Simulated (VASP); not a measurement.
# CaBi3 (Pm-3m) in VASP: notebook

The runs below take CaBi3 through single point, with PBEsol.

All numbers are computed with VASP 6.6.1; they aren't measurements. Logs are shortened: lines on timing, memory, paths and dates and some standing lists are left out, and cuts for length are marked.

**1. The cell of the first run**

Symmetry: Pm-3m, No. 221, cubic system. Conventional cell: a = 4.972 Å, b = 4.972 Å, c = 4.972 Å, α = 90.00°, β = 90.00°, γ = 90.00°. Within 4.6 Å of Ca (site symmetry m-3m) lie 12 Bi at 3.52 Å. Bi (site symmetry 4/mmm) has 4 Ca at 3.52 Å and 8 Bi at 3.52 Å within 4.6 Å.

**2. Single point, PBEsol**

The input, INCAR:

```
  ALGO = Normal
  EDIFF = 1E-6
  ENCUT = 500
  GGA = PS
  GGA_COMPAT = False
  ISIF = 2
  ISMEAR = 0
  LASPH = True
  LCHARG = True
  LELF = True
  LREAL = False
  LVHAR = True
  LWAVE = False
  NBANDS = 36
  NELM = 120
  PREC = Accurate
  SIGMA = 0.05
```

The input, KPOINTS:

```
k-points
0
Gamma
  8 8 8
```

The input, POSCAR:

```
CaBi3
1.0
    4.9720590561      0.0000000000      0.0000000000
    0.0000000000      4.9720590561      0.0000000000
    0.0000000000      0.0000000000      4.9720590561
Ca Bi
1 3
Direct
    0.5000000000      0.5000000000      0.5000000000
    0.5000000000      0.0000000000      0.0000000000
    0.0000000000      0.5000000000      0.0000000000
    0.0000000000      0.0000000000      0.5000000000
```

Potentials or basis: VASP PAW PBE potentials, release 64 (Ca_sv, Bi_d).

Started as:

```bash
$ cat potpaw_PBE.64/Ca_sv/POTCAR potpaw_PBE.64/Bi_d/POTCAR > POTCAR
$ mpirun -np 1 vasp_std > vasp.out
```

OUTCAR:

```text
EDIFF = 1E-6
   ENCUT = 500
   GGA = PS
   ISIF = 2
   ISMEAR = 0
   LASPH = True
   LREAL = False
   NELM = 120
   PREC = Accurate

 ion  position               nearest neighbor table
   1  0.500  0.500  0.500-   2 3.52   3 3.52   4 3.52   2 3.52   3 3.52   2 3.52   4 3.52   2 3.52
                             3 3.52   4 3.52   3 3.52   4 3.52
   2  0.500  0.000  0.000-   1 3.52   3 3.52   4 3.52   1 3.52   4 3.52   1 3.52   3 3.52   1 3.52
                             3 3.52   4 3.52   4 3.52   3 3.52
   3  0.000  0.500  0.000-   1 3.52   2 3.52   4 3.52   1 3.52   4 3.52   2 3.52   4 3.52   4 3.52
                             1 3.52   2 3.52   1 3.52   2 3.52
   4  0.000  0.000  0.500-   1 3.52   2 3.52   3 3.52   2 3.52   3 3.52   1 3.52   3 3.52   3 3.52
                             1 3.52   2 3.52   2 3.52   1 3.52

  LATTYP: Found a simple cubic cell.
 ALAT       =     4.9720590561

  Lattice vectors:

 A1 = (   4.9720590561,   0.0000000000,   0.0000000000)
 A2 = (   0.0000000000,   4.9720590561,   0.0000000000)
 A3 = (   0.0000000000,   0.0000000000,   4.9720590561)

Analysis of symmetry for initial positions (statically):
=====================================================================
 Subroutine PRICEL returns:
 Original cell was already a primitive cell.

 Routine SETGRP: Setting up the symmetry group for a
 simple cubic supercell.

 Subroutine GETGRP returns: Found 48 space group operations
 (whereof 48 operations were pure point group operations)
 out of a pool of 48 trial point group operations.

The static configuration has the point symmetry O_h .

Analysis of symmetry for dynamics (positions and initial velocities):
=====================================================================
 Subroutine PRICEL returns:
 Original cell was already a primitive cell.

 Routine SETGRP: Setting up the symmetry group for a
 simple cubic supercell.

 Subroutine GETGRP returns: Found 48 space group operations
 (whereof 48 operations were pure point group operations)
 out of a pool of 48 trial point group operations.

The dynamic configuration has the point symmetry O_h .

 Subroutine INISYM returns: Found 48 space group operations
 (whereof 48 operations are pure point group operations),
 and found     1 'primitive' translations

----------------------------------------------------------------------------------------
[... 95 lines left out ...]
   ENCUT  =  500.0 eV  36.75 Ry    6.06 a.u.   9.07  9.07  9.07*2*pi/ulx,y,z
   NELM   =    120;   NELMIN=  2; NELMDL= -5     # of ELM steps
   EDIFF  = 0.1E-05   stopping-criterion for ELM
   LREAL  =      F    real-space projection
   EDIFFG = 0.1E-04   stopping-criterion for IOM
   NSW    =      0    number of steps for IOM
   IBRION =     -1    ionic relax: 0-MD 1-quasi-New 2-CG
   NFREE  =      0    steps in history (QN), initial steepest desc. (CG)
   ISIF   =      2    stress and relaxation
   ISYM   =      2    0-nonsym 1-usesym 2-fastsym
   POTIM  = 0.5000    time-step for ionic-motion
   TEBEG  =    0.0;   TEEND  =   0.0 temperature during run
   PSTRESS=    0.0 pullay stress
   NELECT =      55.0000    total number of electrons
   NUPDOWN=      -1.0000    fix difference up-down
   EMIN   =  10.00;   EMAX   =-10.00  energy-range for DOS
   EFERMI =   0.00;   METHOD = LEGACY
   ISMEAR =     0;   SIGMA  =   0.05  broadening in eV -4-tet -1-fermi 0-gaus
   EFERMI_NEDOS =   21; number of points for ismear=-14 and -15
   IALGO  =     38    algorithm
   IMIX   =      4    mixing-type and parameters
     AMIX     =   0.40;   BMIX     =  1.00
     AMIX_MAG =   1.60;   BMIX_MAG =  1.00
  volume/ion in A,a.u.               =      30.73       207.37
  Fermi-wavevector in a.u.,A,eV,Ry     =   1.252159  2.366237 21.332601  1.567902
  Thomas-Fermi vector in A             =   2.386072
   LORBIT       =      0    0 simple, 1 ext, 2 COOP (PROOUT), +10 PAW based schemes
   GGA     = PS    functional components
   LHFCALC =     F    Hartree Fock is set to
   AEXX    =    0.0000 exact exchange contribution
   IVDW    =     0    specifies the selected vdW correction
   LEPSILON=     F    determine dielectric tensor
   LRPA    =     F    only Hartree local field effects (RPA)
 non-spin polarized calculation
 Gauss-broadening in eV      SIGMA  =   0.05
  energy-cutoff  :      500.00
  volume of cell :      122.92
 maximum number of plane-waves:      3136
   NGX = 19   NGY = 19   NGZ = 19

 number of electron      54.9999982 magnetization

 Free energy of the ion-electron system (eV)
  ---------------------------------------------------
  ext. energy  EPLUGINS =         0.00000000
  ---------------------------------------------------
  free energy    TOTEN  =       -16.75769980 eV

  energy without entropy =      -16.75340563  energy(sigma->0) =      -16.75555272

 E-fermi :   6.6774     XC(G=0): -10.0645

 val. band max:        6.6766977187   @ k =   0.2500   0.1250   0.0000
 cond. band min:       6.7013906843   @ k =   0.2500   0.2500   0.0000
 fundamental gap:      0.0246929656
 Fermi energy:         6.6773792646

 k-point     1 :       0.0000    0.0000    0.0000
  band No.  band energies     occupation
      1     -34.6970      2.00000
      2     -16.0778      2.00000
      3     -16.0778      2.00000
      4     -16.0778      2.00000
      5     -16.0759      2.00000
      6     -15.9580      2.00000
[... 925 lines left out ...]
     35      11.2197      0.00000
     36      11.2923      0.00000

 [... further k-points ...]

------------------------ aborting loop because EDIFF is reached ----------------------------------------

  FORCE on cell =-STRESS in cart. coord.  units (eV):
  Direction    XX          YY          ZZ          XY          YZ          ZX
  --------------------------------------------------------------------------------------
  -------------------------------------------------------------------------------------
  Total       -1.2380136     -1.2380136     -1.2380136      0.0000000     -0.0000000      0.0000000
  in kB      -16.1371618    -16.1371618    -16.1371618      0.0000000     -0.0000000      0.0000000
  external PRESSURE =     -16.1371618 kB  Pullay stress =       0.0000000 kB

 VOLUME and BASIS-vectors are now :
 -----------------------------------------------------------------------------
  energy-cutoff  :      500.00
  volume of cell :      122.92
      direct lattice vectors                 reciprocal lattice vectors
     4.972059056  0.000000000  0.000000000     0.201123918  0.000000000  0.000000000
     0.000000000  4.972059056  0.000000000     0.000000000  0.201123918  0.000000000
     0.000000000  0.000000000  4.972059056     0.000000000  0.000000000  0.201123918

 POSITION                                       TOTAL-FORCE (eV/Angst)
 -----------------------------------------------------------------------------------
      2.48603      2.48603      2.48603         0.000000      0.000000      0.000000
      2.48603      0.00000      0.00000         0.000000      0.000000      0.000000
      0.00000      2.48603      0.00000         0.000000      0.000000      0.000000
      0.00000      0.00000      2.48603         0.000000      0.000000      0.000000
 -----------------------------------------------------------------------------------
    total drift:                                0.000000      0.000000     -0.000000

  FREE ENERGIE OF THE ION-ELECTRON SYSTEM (eV)
  ---------------------------------------------------
  free  energy   TOTEN  =       -16.7576998017 eV

  energy  without entropy=      -16.7534056337  energy(sigma->0) =      -16.75555272
```

OSZICAR:

```text
N       E                     dE             d eps       ncg     rms          rms(c)
DAV:   1     0.634595741267E+03    0.63460E+03   -0.27769E+04  2520   0.175E+03
DAV:   2     0.483623636014E+02   -0.58623E+03   -0.57562E+03  2524   0.501E+02
DAV:   3    -0.133755631424E+02   -0.61738E+02   -0.60802E+02  3504   0.179E+02
DAV:   4    -0.166820083882E+02   -0.33064E+01   -0.32775E+01  3752   0.381E+01
DAV:   5    -0.168557644338E+02   -0.17376E+00   -0.17350E+00  3884   0.635E+00    0.362E+00
DAV:   6    -0.167657025859E+02    0.90062E-01   -0.24098E-01  3292   0.407E+00    0.217E+00
DAV:   7    -0.167589472518E+02    0.67553E-02   -0.92268E-02  3284   0.376E+00    0.626E-01
DAV:   8    -0.167576015208E+02    0.13457E-02   -0.28993E-02  3652   0.161E+00    0.714E-02
DAV:   9    -0.167577096087E+02   -0.10809E-03   -0.19997E-03  3812   0.385E-01    0.471E-02
DAV:  10    -0.167577269647E+02   -0.17356E-04   -0.34657E-04  3896   0.197E-01    0.551E-02
DAV:  11    -0.167577021383E+02    0.24826E-04   -0.95466E-05  3392   0.127E-01    0.144E-02
DAV:  12    -0.167576995883E+02    0.25500E-05   -0.20358E-05  3564   0.327E-02    0.203E-03
DAV:  13    -0.167576998017E+02   -0.21337E-06   -0.28291E-06  2396   0.136E-02
   1 F= -.16757700E+02 E0= -.16755553E+02  d E =-.429417E-02
```

stdout:

```text
POSCAR found type information on POSCAR CaBi
 POSCAR found :  2 types and       4 ions
 scaLAPACK will be used
 -----------------------------------------------------------------------------
|                                                                             |
|                                                                             |
|     You enforced a specific xc type in the INCAR file but a different       |
|     I HOPE YOU KNOW WHAT YOU ARE DOING!                                     |
|                                                                             |
 -----------------------------------------------------------------------------

 LDA part: xc-table for (Slater+PW92), standard interpolation
 POSCAR, INCAR and KPOINTS ok, starting setup
 FFT: planning ... GRIDC
 FFT: planning ... GRID_SOFT
 FFT: planning ... GRID
 WAVECAR not read
 entering main loop
```

Wall time 91 s (1 thread of Intel Xeon 8259CL, shared host); peak memory 0.27 GiB.

Results:

| Item | Value |
| --- | --- |
| Free energy | -16.7577 eV |
| Pressure | -1.6 GPa |
| Band gap on the k mesh | zero (an odd number of electrons rules out a gap without spin polarisation) |

Levels at points of the mesh, in eV from the Fermi level:
| k point | band 24 | band 25 | band 26 | band 27 | band 28 | band 29 | band 30 | band 31 | band 32 | band 33 |
| --- | --- | --- | --- | --- | --- | --- | --- | --- | --- | --- |
| (0.00, 0.00, 0.00) | -3.60 | -3.60 | 0.60 | 0.60 | 0.60 | 1.02 | 1.98 | 1.98 | 2.41 | 2.41 |
| (0.50, 0.00, 0.00) | -2.85 | -2.06 | -1.54 | -1.13 | -1.13 | -0.52 | 1.81 | 1.81 | 2.54 | 2.94 |
| (0.50, 0.50, 0.00) | -2.64 | -1.42 | -1.42 | -1.15 | -1.15 | -0.94 | 2.27 | 2.43 | 3.17 | 3.47 |
| (0.50, 0.50, 0.50) | -4.02 | -4.02 | -4.02 | 0.75 | 3.23 | 3.23 | 3.23 | 3.29 | 3.29 | 3.63 |

Caveat: the PAW data sets were made with another functional, which shifts forces and pressure a little; spin-orbit coupling is left out, which moves the levels of the heavy elements.

**3. Single point, PBEsol**

The input, INCAR:

```
SYSTEM = CaBi3
  PREC = Accurate
  ENCUT = 500
  EDIFF = 1E-6
  ISMEAR = 0
  SIGMA = 0.05
  LREAL = .FALSE.
  LASPH = .TRUE.
  NELM = 120
  ALGO = Normal
  ISIF = 2
  LWAVE = .FALSE.
  LCHARG = .FALSE.
  GGA = PS
  NBANDS = 36
  GGA_COMPAT = .FALSE.
```

The input, KPOINTS:

```
Automatic mesh
0
G
  8 8 8
  0 0 0
```

POSCAR is that of step 2.

Potentials or basis: VASP PAW PBE potentials, release 64 (Ca_sv, Bi_d).

Started as:

```bash
$ cat potpaw_PBE.64/Ca_sv/POTCAR potpaw_PBE.64/Bi_d/POTCAR > POTCAR
$ mpirun -np 1 vasp_std > vasp.out
```

It took 91 s on 1 thread of Intel Xeon 8259CL, shared host; peak memory 0.27 GiB.

It converged, with:

```
Free energy            : -16.7577 eV
Pressure               : -1.6 GPa
Band gap on the k mesh : zero (an odd number of electrons rules out a gap without spin polarisation)
```

Levels at points of the mesh, in eV from the Fermi level:
```
           k point  band 24  band 25  band 26  band 27  band 28  band 29  band 30  band 31  band 32  band 33
(0.00, 0.00, 0.00)    -3.60    -3.60     0.60     0.60     0.60     1.02     1.98     1.98     2.41     2.41
(0.50, 0.00, 0.00)    -2.85    -2.06    -1.54    -1.13    -1.13    -0.52     1.81     1.81     2.54     2.94
(0.50, 0.50, 0.00)    -2.64    -1.42    -1.42    -1.15    -1.15    -0.94     2.27     2.43     3.17     3.47
(0.50, 0.50, 0.50)    -4.02    -4.02    -4.02     0.75     3.23     3.23     3.23     3.29     3.29     3.63
```

Caveat: the PAW data sets were made with another functional, which shifts forces and pressure a little; spin-orbit coupling is left out, which moves the levels of the heavy elements.

**4. Single point, PBEsol**

The input, INCAR:

```
PREC = Accurate
ENCUT = 500
EDIFF = 1E-6
ISMEAR = 0
SIGMA = 0.05
LREAL = F
LASPH = T
NELM = 120
ALGO = Normal
ISIF = 2
LWAVE = F
LCHARG = T
GGA = PS
LELF = T
LVHAR = T
NBANDS = 36
NELECT = 54.75
GGA_COMPAT = F
```

The input, KPOINTS:

```
Automatic mesh
0
Gamma
  8 8 8
```

POSCAR is that of step 3.

Started as:

```bash
$ cat potpaw_PBE.64/Ca_sv/POTCAR potpaw_PBE.64/Bi_d/POTCAR > POTCAR
$ mpirun -np 1 vasp_std > vasp.out
```

Run time: 94 s. Hardware: 1 thread of Intel Xeon 8259CL, shared host; peak memory 0.27 GiB.

It converged, with:

* Free energy: -18.4215 eV

Levels at points of the mesh, in eV from the Fermi level:
```
           k point  band 24  band 25  band 26  band 27  band 28  band 29  band 30  band 31
(0.00, 0.00, 0.00)    -3.52    -3.52     0.66     0.66     0.66     1.12     2.06     2.06
(0.50, 0.00, 0.00)    -2.78    -1.98    -1.47    -1.07    -1.07    -0.45     1.88     1.88
(0.50, 0.50, 0.00)    -2.57    -1.35    -1.35    -1.08    -1.08    -0.86     2.33     2.51
(0.50, 0.50, 0.50)    -3.95    -3.95    -3.95     0.84     3.30     3.30     3.30     3.36
```

Caveat: the cell carries a net charge on a neutralising background, which shifts energy and pressure; the cell is charged against a uniform background, so pressure and absolute levels hang on convention; the PAW data sets were made with another functional, which shifts forces and pressure a little; spin-orbit coupling is left out, which moves the levels of the heavy elements.

**5. Single point, PBEsol**

This run uses another cell than the first one, of 34.42 Å³/atom.

The input, INCAR:

```
SYSTEM = CaBi3
  PREC = Accurate
  ENCUT = 500
  EDIFF = 1E-6
  ISMEAR = 0
  SIGMA = 0.05
  LREAL = .False.
  LASPH = .True.
  NELM = 120
  ALGO = Normal
  ISIF = 2
  LWAVE = .False.
  LCHARG = .False.
  GGA = PS
  NBANDS = 36
  GGA_COMPAT = .False.
```

The input, KPOINTS:

```
Automatic mesh
0
Gamma
  8 8 8
  0 0 0
```

The input, POSCAR:

```
CaBi3
1.0
    5.1634774646      0.0000000000      0.0000000000
    0.0000000000      5.1634774646      0.0000000000
    0.0000000000      0.0000000000      5.1634774646
Ca Bi
1 3
Direct
    0.5000000000      0.5000000000      0.5000000000
    0.5000000000      0.0000000000      0.0000000000
    0.0000000000      0.5000000000      0.0000000000
    0.0000000000      0.0000000000      0.5000000000
```

Started as:

```bash
$ cat potpaw_PBE.64/Ca_sv/POTCAR potpaw_PBE.64/Bi_d/POTCAR > POTCAR
$ mpirun -np 1 vasp_std > vasp.out
```

Run time: 1.9 min. Hardware: 1 thread of Intel Xeon 8259CL, shared host; peak memory 0.32 GiB.

The run converged. Its results:

- Free energy: -16.4208 eV
- Pressure: -5.4 GPa
- Band gap on the k mesh: zero (an odd number of electrons rules out a gap without spin polarisation)

Levels at points of the mesh, in eV from the Fermi level:
| k point | band 26 | band 27 | band 28 | band 29 | band 30 | band 31 |
| --- | --- | --- | --- | --- | --- | --- |
| (0.00, 0.00, 0.00) | 0.55 | 0.55 | 0.55 | 0.94 | 1.96 | 1.96 |
| (0.50, 0.00, 0.00) | -1.25 | -0.98 | -0.98 | -0.46 | 1.68 | 1.68 |
| (0.50, 0.50, 0.00) | -1.18 | -1.12 | -1.12 | -0.75 | 2.12 | 2.37 |
| (0.50, 0.50, 0.50) | -3.56 | 0.69 | 3.00 | 3.00 | 3.00 | 3.15 |

Caveat: the cell stands under tension; the PAW data sets were made with another functional, which shifts forces and pressure a little; spin-orbit coupling is left out, which moves the levels of the heavy elements.

The gap in the log of VASP goes by the Fermi energy; the results here count the filled bands.